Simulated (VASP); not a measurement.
# B2Ru (Pmmn) in VASP: a series of runs

Runs on B2Ru. Level: r2SCAN. Tasks: single point.

Everything below comes from runs of VASP 6.6.1. Logs are shortened: lines on timing, memory, paths and dates and some standing lists are left out, and cuts for length are marked.

**1. The structure**

Symmetry: Pmmn, No. 59, orthorhombic system. Conventional cell: a = 2.865 Å, b = 4.645 Å, c = 4.045 Å, α = 90.00°, β = 90.00°, γ = 90.00°. Around B (site symmetry m) lie 3 B at 1.77 to 1.90 Å. Ru (site symmetry mm2) is surrounded by 8 B at 2.16 to 2.25 Å.

**2. Single point, r2SCAN**

Input file POSCAR:

```
B2Ru
1.0
    2.8650000000      0.0000000000      0.0000000000
    0.0000000000      4.6450000000      0.0000000000
    0.0000000000      0.0000000000      4.0450000000
B Ru
4 2
Direct
    0.0000000000      0.8090000000      0.3610000000
    0.0000000000      0.1910000000      0.3610000000
    0.5000000000      0.3090000000      0.6390000000
    0.5000000000      0.6910000000      0.6390000000
    0.0000000000      0.0000000000      0.8492000000
    0.5000000000      0.5000000000      0.1508000000
```

Input file INCAR.step1:

```
SYSTEM = B2Ru
ALGO = Normal
EDIFF = 1E-4
ENCUT = 520
GGA = PE
ISMEAR = -1
LASPH = .True.
LCHARG = .False.
LREAL = .False.
LWAVE = .True.
NBANDS = 29
NELM = 60
PREC = Accurate
SIGMA = 0.1
```

Input file INCAR.step2:

```
SYSTEM = B2Ru
ALGO = Normal
EDIFF = 1E-6
ENCUT = 520
ISIF = 2
ISMEAR = -1
ISTART = 1
LASPH = .True.
LCHARG = .False.
LMIXTAU = .True.
LREAL = .False.
LWAVE = .False.
METAGGA = R2SCAN
NBANDS = 29
NELM = 60
PREC = Accurate
SIGMA = 0.1
```

Input file KPOINTS:

```
k-points
0
Gamma
  3 2 2
  0 0 0
```

Potentials or basis: VASP PAW PBE potentials, release 64 (B, Ru_pv).

Command:

```console
cat potpaw_PBE.64/B/POTCAR potpaw_PBE.64/Ru_pv/POTCAR > POTCAR
cp INCAR.step1 INCAR
mpirun -np 1 vasp_std > vasp.out
cp INCAR.step2 INCAR
mpirun -np 1 vasp_std > vasp.out
```

OUTCAR:

```text
SYSTEM = B2Ru
   EDIFF = 1E-6
   ENCUT = 520
   ISIF = 2
   ISMEAR = -1
   ISTART = 1
   LASPH = .True.
   LREAL = .False.
   METAGGA = R2SCAN
   NELM = 60
   PREC = Accurate

 ion  position               nearest neighbor table
   1  0.000  0.809  0.361-   2 1.77   4 1.90   4 1.90   5 2.16   6 2.20   6 2.20   5 2.25
   2  0.000  0.191  0.361-   1 1.77   3 1.90   3 1.90   5 2.16   6 2.20   6 2.20   5 2.25
   3  0.500  0.309  0.639-   4 1.77   2 1.90   2 1.90   6 2.16   5 2.20   5 2.20   6 2.25
   4  0.500  0.691  0.639-   3 1.77   1 1.90   1 1.90   6 2.16   5 2.20   5 2.20   6 2.25
   5  0.000  0.000  0.849-   1 2.16   2 2.16   3 2.20   4 2.20   3 2.20   4 2.20   1 2.25   2 2.25
                             6 2.99   6 2.99   6 2.99   6 2.99
   6  0.500  0.500  0.151-   3 2.16   4 2.16   1 2.20   2 2.20   1 2.20   2 2.20   3 2.25   4 2.25
                             5 2.99   5 2.99   5 2.99   5 2.99

  LATTYP: Found a simple orthorhombic cell.
 ALAT       =     2.8650000000
 B/A-ratio  =     1.4118673647
 C/A-ratio  =     1.6212914485

  Lattice vectors:

 A1 = (  -2.8650000000,   0.0000000000,   0.0000000000)
 A2 = (   0.0000000000,   0.0000000000,   4.0450000000)
 A3 = (   0.0000000000,   4.6450000000,   0.0000000000)

Analysis of symmetry for initial positions (statically):
=====================================================================
 Subroutine PRICEL returns:
 Original cell was already a primitive cell.

 Routine SETGRP: Setting up the symmetry group for a
 simple orthorhombic supercell.

 Subroutine GETGRP returns: Found  8 space group operations
 (whereof  4 operations were pure point group operations)
 out of a pool of  8 trial point group operations.

The static configuration has the point symmetry C_2v.
 The point group associated with its full space group is D_2h.

Analysis of symmetry for dynamics (positions and initial velocities):
=====================================================================
 Subroutine PRICEL returns:
 Original cell was already a primitive cell.

 Routine SETGRP: Setting up the symmetry group for a
 simple orthorhombic supercell.

 Subroutine GETGRP returns: Found  8 space group operations
 (whereof  4 operations were pure point group operations)
 out of a pool of  8 trial point group operations.

The dynamic configuration has the point symmetry C_2v.
 The point group associated with its full space group is D_2h.

 Subroutine INISYM returns: Found  8 space group operations
 (whereof  4 operations are pure point group operations),
 and found     1 'primitive' translations

----------------------------------------------------------------------------------------
[... 90 lines left out ...]
   ISIF   =      2    stress and relaxation
   ISYM   =      2    0-nonsym 1-usesym 2-fastsym
   POTIM  = 0.5000    time-step for ionic-motion
   TEBEG  =    0.0;   TEEND  =   0.0 temperature during run
   PSTRESS=    0.0 pullay stress
   NELECT =      40.0000    total number of electrons
   NUPDOWN=      -1.0000    fix difference up-down
   EMIN   =  10.00;   EMAX   =-10.00  energy-range for DOS
   EFERMI =   0.00;   METHOD = LEGACY
   ISMEAR =    -1;   SIGMA  =   0.10  broadening in eV -4-tet -1-fermi 0-gaus
   EFERMI_NEDOS =   21; number of points for ismear=-14 and -15
   IALGO  =     38    algorithm
   IMIX   =      4    mixing-type and parameters
     AMIX     =   0.40;   BMIX     =  1.00
     AMIX_MAG =   1.60;   BMIX_MAG =  1.00
  volume/ion in A,a.u.               =       8.97        60.54
  Fermi-wavevector in a.u.,A,eV,Ry     =   1.482809  2.802103 29.915435  2.198722
  Thomas-Fermi vector in A             =   2.596549
   LORBIT       =      0    0 simple, 1 ext, 2 COOP (PROOUT), +10 PAW based schemes
   METAGGA = R2SCAN    functional components
   LHFCALC =     F    Hartree Fock is set to
   AEXX    =    0.0000 exact exchange contribution
   IVDW    =     0    specifies the selected vdW correction
   LEPSILON=     F    determine dielectric tensor
   LRPA    =     F    only Hartree local field effects (RPA)
 non-spin polarized calculation
  energy-cutoff  :      520.00
  volume of cell :       53.83
 maximum number of plane-waves:      1454
 NGX is ok and might be reduce to    24
   NGX = 11   NGY = 17   NGZ = 15

 number of electron      40.0000008 magnetization

 Free energy of the ion-electron system (eV)
  ---------------------------------------------------
  ext. energy  EPLUGINS =         0.00000000
  ---------------------------------------------------
  free energy    TOTEN  =       -82.10638474 eV

  energy without entropy =      -82.06652674  energy(sigma->0) =      -82.08645574

 E-fermi :  10.0465     XC(G=0): -14.1780

 val. band max:        9.9998143447   @ k =   0.3333   0.0000   0.5000
 cond. band min:      10.5618550555   @ k =   0.0000   0.0000   0.0000
 fundamental gap:      0.5620407109
 Fermi energy:        10.0464583514

 k-point     1 :       0.0000    0.0000    0.0000
  band No.  band energies     occupation
      1     -34.7756      2.00000
      2     -34.7347      2.00000
      3     -34.5249      2.00000
      4     -34.2705      2.00000
      5     -34.1355      2.00000
      6     -34.0652      2.00000
[... 245 lines left out ...]
     28      18.1412      0.00000
     29      18.6108      0.00000

------------------------ aborting loop because EDIFF is reached ----------------------------------------

  FORCE on cell =-STRESS in cart. coord.  units (eV):
  Direction    XX          YY          ZZ          XY          YZ          ZX
  --------------------------------------------------------------------------------------
  -------------------------------------------------------------------------------------
  Total        1.2102704      0.0279418     -2.3986802      0.0000000      0.0000000      0.0000000
  in kB       36.0216931      0.8316409    -71.3927415      0.0000000      0.0000000      0.0000000
  external PRESSURE =     -11.5131358 kB  Pullay stress =       0.0000000 kB

 VOLUME and BASIS-vectors are now :
 -----------------------------------------------------------------------------
  energy-cutoff  :      520.00
  volume of cell :       53.83
      direct lattice vectors                 reciprocal lattice vectors
     2.865000000  0.000000000  0.000000000     0.349040140  0.000000000  0.000000000
     0.000000000  4.645000000  0.000000000     0.000000000  0.215285253  0.000000000
     0.000000000  0.000000000  4.045000000     0.000000000  0.000000000  0.247218789

 POSITION                                       TOTAL-FORCE (eV/Angst)
 -----------------------------------------------------------------------------------
      0.00000      3.75780      1.46024         0.000000     -0.861302      0.222470
      0.00000      0.88720      1.46024         0.000000      0.861302      0.222470
      1.43250      1.43530      2.58476         0.000000     -0.861302     -0.222470
      1.43250      3.20970      2.58476        -0.000000      0.861302     -0.222470
      0.00000      0.00000      3.43501         0.000000      0.000000     -0.861083
      1.43250      2.32250      0.60999         0.000000      0.000000      0.861083
 -----------------------------------------------------------------------------------
    total drift:                                0.000000      0.000000      0.000000

  FREE ENERGIE OF THE ION-ELECTRON SYSTEM (eV)
  ---------------------------------------------------
  free  energy   TOTEN  =       -82.1063847422 eV

  energy  without entropy=      -82.0665267421  energy(sigma->0) =      -82.08645574
```

It took 24 s on 1 thread of Intel Xeon 6975P-C (Granite Rapids), shared host; peak memory 0.17 GiB.

Results:

```
Free energy            : -82.1064 eV
Pressure               : -1.2 GPa
Largest force          : 0.890 eV/Å
Band gap on the k mesh : none (metal or under the smearing width)
```

Forces on the atoms (eV/Å):
```
B    0.000 -0.861  0.222
B    0.000  0.861  0.222
B    0.000 -0.861 -0.222
B    0.000  0.861 -0.222
Ru   0.000  0.000 -0.861
Ru   0.000  0.000  0.861
```

Stress tensor (GPa, compression positive):
```
 3.60  0.00  0.00
 0.00  0.08  0.00
 0.00  0.00 -7.14
```

Levels at points of the mesh, in eV from the Fermi level:
```csv
k point,band 18,band 19,band 20,band 21,band 22,band 23
"(0.00, 0.00, 0.00)",-1.87,-1.38,-0.59,0.52,2.30,4.57
"(0.00, 0.50, 0.00)",-2.58,-1.81,-1.81,2.81,2.81,3.25
"(0.00, 0.00, 0.50)",-1.88,-1.56,-1.48,-0.30,1.37,3.56
"(0.00, 0.50, 0.50)",-2.36,-0.88,-0.88,0.83,0.83,3.52
```

Caveat: the k mesh is coarse (spacing up to 0.78 Å⁻¹), so the values aren't converged; the PAW data sets were made with another functional, which shifts forces and pressure a little.

**3. Single point, r2SCAN**

POSCAR is that of step 2.

Input file INCAR.step1:

```
ALGO = Normal
EDIFF = 1E-4
ENCUT = 520
GGA = PE
ISMEAR = -1
LASPH = True
LCHARG = False
LREAL = False
LWAVE = True
NBANDS = 29
NELM = 60
PREC = Accurate
SIGMA = 0.1
```

Input file INCAR.step2:

```
ALGO = Normal
EDIFF = 1E-6
ENCUT = 520
ISIF = 2
ISMEAR = -1
ISTART = 1
LASPH = True
LCHARG = False
LMIXTAU = True
LREAL = False
LWAVE = False
METAGGA = R2SCAN
NBANDS = 29
NELM = 60
PREC = Accurate
SIGMA = 0.1
```

Input file KPOINTS:

```
k-points
0
Gamma
  4 2 3
```

Potentials or basis: VASP PAW PBE potentials, release 64 (B, Ru_pv).

Command:

```console
cat potpaw_PBE.64/B/POTCAR potpaw_PBE.64/Ru_pv/POTCAR > POTCAR
cp INCAR.step1 INCAR
mpirun -np 1 vasp_std > vasp.out
cp INCAR.step2 INCAR
mpirun -np 1 vasp_std > vasp.out
```

OUTCAR:

```text
EDIFF = 1E-6
   ENCUT = 520
   ISIF = 2
   ISMEAR = -1
   ISTART = 1
   LASPH = True
   LREAL = False
   METAGGA = R2SCAN
   NELM = 60
   PREC = Accurate

 ion  position               nearest neighbor table
   1  0.000  0.809  0.361-   2 1.77   4 1.90   4 1.90   5 2.16   6 2.20   6 2.20   5 2.25
   2  0.000  0.191  0.361-   1 1.77   3 1.90   3 1.90   5 2.16   6 2.20   6 2.20   5 2.25
   3  0.500  0.309  0.639-   4 1.77   2 1.90   2 1.90   6 2.16   5 2.20   5 2.20   6 2.25
   4  0.500  0.691  0.639-   3 1.77   1 1.90   1 1.90   6 2.16   5 2.20   5 2.20   6 2.25
   5  0.000  0.000  0.849-   1 2.16   2 2.16   3 2.20   4 2.20   3 2.20   4 2.20   1 2.25   2 2.25
                             6 2.99   6 2.99   6 2.99   6 2.99
   6  0.500  0.500  0.151-   3 2.16   4 2.16   1 2.20   2 2.20   1 2.20   2 2.20   3 2.25   4 2.25
                             5 2.99   5 2.99   5 2.99   5 2.99

  LATTYP: Found a simple orthorhombic cell.
 ALAT       =     2.8650000000
 B/A-ratio  =     1.4118673647
 C/A-ratio  =     1.6212914485

  Lattice vectors:

 A1 = (  -2.8650000000,   0.0000000000,   0.0000000000)
 A2 = (   0.0000000000,   0.0000000000,   4.0450000000)
 A3 = (   0.0000000000,   4.6450000000,   0.0000000000)

Analysis of symmetry for initial positions (statically):
=====================================================================
 Subroutine PRICEL returns:
 Original cell was already a primitive cell.

 Routine SETGRP: Setting up the symmetry group for a
 simple orthorhombic supercell.

 Subroutine GETGRP returns: Found  8 space group operations
 (whereof  4 operations were pure point group operations)
 out of a pool of  8 trial point group operations.

The static configuration has the point symmetry C_2v.
 The point group associated with its full space group is D_2h.

Analysis of symmetry for dynamics (positions and initial velocities):
=====================================================================
 Subroutine PRICEL returns:
 Original cell was already a primitive cell.

[... 125 lines left out ...]
  Fermi-wavevector in a.u.,A,eV,Ry     =   1.482809  2.802103 29.915435  2.198722
  Thomas-Fermi vector in A             =   2.596549
   LORBIT       =      0    0 simple, 1 ext, 2 COOP (PROOUT), +10 PAW based schemes
   METAGGA = R2SCAN    functional components
   LHFCALC =     F    Hartree Fock is set to
   AEXX    =    0.0000 exact exchange contribution
   IVDW    =     0    specifies the selected vdW correction
   LEPSILON=     F    determine dielectric tensor
   LRPA    =     F    only Hartree local field effects (RPA)
 non-spin polarized calculation
  energy-cutoff  :      520.00
  volume of cell :       53.83
 maximum number of plane-waves:      1474
 NGX is ok and might be reduce to    24
   NGX = 11   NGY = 17   NGZ = 15

 number of electron      40.0000008 magnetization

 Free energy of the ion-electron system (eV)
  ---------------------------------------------------
  ext. energy  EPLUGINS =         0.00000000
  ---------------------------------------------------
  free energy    TOTEN  =       -82.01078784 eV

  energy without entropy =      -81.94306131  energy(sigma->0) =      -81.97692457

 E-fermi :  10.6542     XC(G=0): -14.1728

 val. band max:       10.5760059448   @ k =   0.0000   0.0000   0.0000
 cond. band min:      10.6946115721   @ k =   0.2500   0.0000   0.0000
 fundamental gap:      0.1186056272
 Fermi energy:        10.6541837710

 k-point     1 :       0.0000    0.0000    0.0000
  band No.  band energies     occupation
      1     -34.6974      2.00000
      2     -34.6561      2.00000
      3     -34.5709      2.00000
      4     -34.3169      2.00000
      5     -34.2629      2.00000
      6     -34.1931      2.00000
[... 373 lines left out ...]
     28      17.4083      0.00000
     29      18.5862      0.00000

------------------------ aborting loop because EDIFF is reached ----------------------------------------

  FORCE on cell =-STRESS in cart. coord.  units (eV):
  Direction    XX          YY          ZZ          XY          YZ          ZX
  --------------------------------------------------------------------------------------
  -------------------------------------------------------------------------------------
  Total       -0.4994582     -0.3391664      0.6737278      0.0000000      0.0000000      0.0000000
  in kB      -14.8655456    -10.0947268     20.0523923      0.0000000      0.0000000      0.0000000
  external PRESSURE =      -1.6359600 kB  Pullay stress =       0.0000000 kB

 VOLUME and BASIS-vectors are now :
 -----------------------------------------------------------------------------
  energy-cutoff  :      520.00
  volume of cell :       53.83
      direct lattice vectors                 reciprocal lattice vectors
     2.865000000  0.000000000  0.000000000     0.349040140  0.000000000  0.000000000
     0.000000000  4.645000000  0.000000000     0.000000000  0.215285253  0.000000000
     0.000000000  0.000000000  4.045000000     0.000000000  0.000000000  0.247218789

 POSITION                                       TOTAL-FORCE (eV/Angst)
 -----------------------------------------------------------------------------------
      0.00000      3.75780      1.46024        -0.000000     -0.223525      0.133952
      0.00000      0.88720      1.46024        -0.000000      0.223525      0.133952
      1.43250      1.43530      2.58476         0.000000     -0.223525     -0.133952
      1.43250      3.20970      2.58476         0.000000      0.223525     -0.133952
      0.00000      0.00000      3.43501         0.000000      0.000000     -0.257598
      1.43250      2.32250      0.60999         0.000000      0.000000      0.257598
 -----------------------------------------------------------------------------------
    total drift:                                0.000000      0.000000      0.000000

  FREE ENERGIE OF THE ION-ELECTRON SYSTEM (eV)
  ---------------------------------------------------
  free  energy   TOTEN  =       -82.0107878428 eV

  energy  without entropy=      -81.9430613055  energy(sigma->0) =      -81.97692457
```

OUTCAR.step1:

```text
EDIFF = 1E-4
   ENCUT = 520
   GGA = PE
   ISMEAR = -1
   LASPH = True
   LREAL = False
[... 611 lines left out ...]
      1.43250      3.20970      2.58476         0.000000      0.209005     -0.168769
      0.00000      0.00000      3.43501         0.000000      0.000000      0.002764
      1.43250      2.32250      0.60999         0.000000      0.000000     -0.002764
 -----------------------------------------------------------------------------------
    total drift:                                0.000000      0.000000      0.000000

  FREE ENERGIE OF THE ION-ELECTRON SYSTEM (eV)
  ---------------------------------------------------
  free  energy   TOTEN  =       -46.9471317899 eV

  energy  without entropy=      -46.8717438436  energy(sigma->0) =      -46.90943782
```

OSZICAR.step1:

```text
N       E                     dE             d eps       ncg     rms          rms(c)
DAV:   1     0.345773775857E+03    0.34577E+03   -0.21899E+04   696   0.141E+03
DAV:   2    -0.400169593501E+02   -0.38579E+03   -0.37334E+03   751   0.415E+02
DAV:   3    -0.532431969481E+02   -0.13226E+02   -0.13051E+02   826   0.764E+01
DAV:   4    -0.533849672666E+02   -0.14177E+00   -0.14157E+00   838   0.743E+00
DAV:   5    -0.533873793603E+02   -0.24121E-02   -0.24120E-02   874   0.966E-01    0.359E+01
DAV:   6    -0.487396314709E+02    0.46477E+01   -0.37487E+01   767   0.481E+01    0.949E+00
DAV:   7    -0.470642400101E+02    0.16754E+01   -0.11265E+01   736   0.259E+01    0.665E+00
DAV:   8    -0.469525466297E+02    0.11169E+00   -0.36145E-01   771   0.439E+00    0.201E+00
DAV:   9    -0.469481184686E+02    0.44282E-02   -0.29248E-02   819   0.103E+00    0.237E-01
DAV:  10    -0.469471501479E+02    0.96832E-03   -0.39195E-03   844   0.458E-01    0.737E-02
DAV:  11    -0.469471317899E+02    0.18358E-04   -0.38661E-04   801   0.146E-01
   1 F= -.46947132E+02 E0= -.46909438E+02  d E =-.753879E-01
```

It took 26 s on 1 thread of Intel Xeon 6975P-C (Granite Rapids), shared host; peak memory 0.17 GiB.

Results:

| Property | Result |
| --- | --- |
| Free energy | -82.0108 eV |
| Pressure | -0.2 GPa |
| Largest force | 0.261 eV/Å |
| Band gap on the k mesh | none (metal or under the smearing width) |

Forces in eV/Å, atoms in the order of the input:
```
B    0.000 -0.224  0.134
B    0.000  0.224  0.134
B    0.000 -0.224 -0.134
B    0.000  0.224 -0.134
Ru   0.000  0.000 -0.258
Ru   0.000  0.000  0.258
```

Caveat: the k mesh is coarse (spacing up to 0.68 Å⁻¹), so the values aren't converged; the PAW data sets were made with another functional, which shifts forces and pressure a little.

**4. Single point, r2SCAN**

POSCAR is that of step 3.

Input file INCAR.step1:

```
  ALGO = Normal
  EDIFF = 1E-4
  ENCUT = 520
  GGA = PE
  ISMEAR = -1
  LASPH = T
  LCHARG = F
  LREAL = F
  LWAVE = T
  NBANDS = 29
  NELM = 60
  PREC = Accurate
  SIGMA = 0.1
```

Input file INCAR.step2:

```
  ALGO = Normal
  EDIFF = 1E-6
  ENCUT = 520
  ISIF = 2
  ISMEAR = -1
  ISTART = 1
  LASPH = T
  LCHARG = T
  LELF = T
  LMIXTAU = T
  LREAL = F
  LVHAR = T
  LWAVE = F
  METAGGA = R2SCAN
  NBANDS = 29
  NELM = 60
  PREC = Accurate
  SIGMA = 0.1
```

Input file KPOINTS:

```
k-points
0
Gamma
  5 3 4
```

Command:

```console
cat potpaw_PBE.64/B/POTCAR potpaw_PBE.64/Ru_pv/POTCAR > POTCAR
cp INCAR.step1 INCAR
mpirun -np 1 vasp_std > vasp.out
cp INCAR.step2 INCAR
mpirun -np 1 vasp_std > vasp.out
```

It took 39 s on 1 thread of Intel Xeon 6975P-C (Granite Rapids), shared host; peak memory 0.18 GiB.

It converged, with:

```
Free energy            : -82.0348 eV
Pressure               : 0.0 GPa
Largest force          : 0.583 eV/Å
Band gap on the k mesh : none (metal or under the smearing width)
```

Forces in eV/Å, atoms in the order of the input:
```
B    0.000 -0.471  0.148
B    0.000  0.471  0.148
B    0.000 -0.471 -0.148
B    0.000  0.471 -0.148
Ru   0.000  0.000 -0.583
Ru   0.000  0.000  0.583
```

Stress tensor (GPa, compression positive):
```
-0.25  0.00  0.00
 0.00  0.98  0.00
 0.00  0.00 -0.84
```

Levels at points of the mesh, in eV from the Fermi level:
```tsv
k point	band 16	band 17	band 18	band 19	band 20	band 21	band 22	band 23	band 24	band 25
(0.00, 0.00, 0.00)	-3.27	-3.14	-2.33	-1.87	-1.10	0.05	1.87	4.13	4.54	4.75
(0.00, 0.00, 0.50)	-3.01	-2.65	-2.37	-2.00	-1.97	-0.75	0.93	3.08	4.56	4.88
```

Caveat: the k mesh is coarse (spacing up to 0.45 Å⁻¹), so the values aren't converged; the PAW data sets were made with another functional, which shifts forces and pressure a little.

[end of part 1 of 2]
